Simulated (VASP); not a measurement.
Wanted: the native input for a VASP 6.6.1 run.

| Quantity | Value |
| --- | --- |
| Task | single point |
| Functional | PBE |
| Potentials or basis | VASP PAW PBE potentials, release 64 (Ga_d, N, C) |
| Cutoff | 520 eV |
| k mesh | 4 × 4 × 4 |
| Occupations | fermi-dirac, width 0.1 eV |
| Spin | no spin polarisation |
| Dipole correction | no |
| Further INCAR settings | ALGO = Normal; EDIFF = 1e-06; NBANDS = 48 |

The structure of Ga4CN4 (a cell with a defect) lies in POSCAR:

```
Ga4CN4
1.0
    0.0000000000      4.5070000000      4.5070000000
    4.5070000000      0.0000000000      4.5070000000
    2.2535000000      2.2535000000      0.0000000000
Ga N C
4 4 1
Direct
    0.0000000000      0.0000000000      0.0000000000
    0.0000000000      0.5000000000      0.0000000000
    0.5000000000      0.0000000000      0.0000000000
    0.5000000000      0.5000000000      0.0000000000
    0.3750000000      0.3750000000      0.7500000000
    0.3750000000      0.8750000000      0.7500000000
    0.8750000000      0.3750000000      0.7500000000
    0.8750000000      0.8750000000      0.7500000000
    0.1253780785      0.1253780785      0.2492438429
```

One way to write it, as run:

INCAR

```
SYSTEM = Ga4CN4
  PREC = Accurate
  ENCUT = 520
  EDIFF = 1E-6
  ISMEAR = -1
  SIGMA = 0.1
  LREAL = .False.
  LASPH = .True.
  NELM = 100
  ALGO = Normal
  ISIF = 2
  LWAVE = .False.
  LCHARG = .False.
  GGA = PE
  NBANDS = 48
```

KPOINTS

```
Automatic mesh
0
Gamma
  4 4 4
  0 0 0
```

Potentials or basis: VASP PAW PBE potentials, release 64 (Ga_d, N, C).

Command:

```console
$ cat potpaw_PBE.64/Ga_d/POTCAR potpaw_PBE.64/N/POTCAR potpaw_PBE.64/C/POTCAR > POTCAR
$ mpirun -np 1 vasp_std > vasp.out
```

Results of the run:

* Pressure: 33.2 GPa
* Largest force: 2.202 eV/Å
* Band gap on the k mesh: none (metal or under the smearing width)

Caveat: the k mesh is coarse (spacing up to 0.60 Å⁻¹), so the values aren't converged; the pressure on the cell as given is tens of GPa.

Run time: 53 s on 1 thread of Intel(R) Xeon(R) 6975P-C (Granite Rapids), with other jobs on the host, peak memory 0.25 GiB.
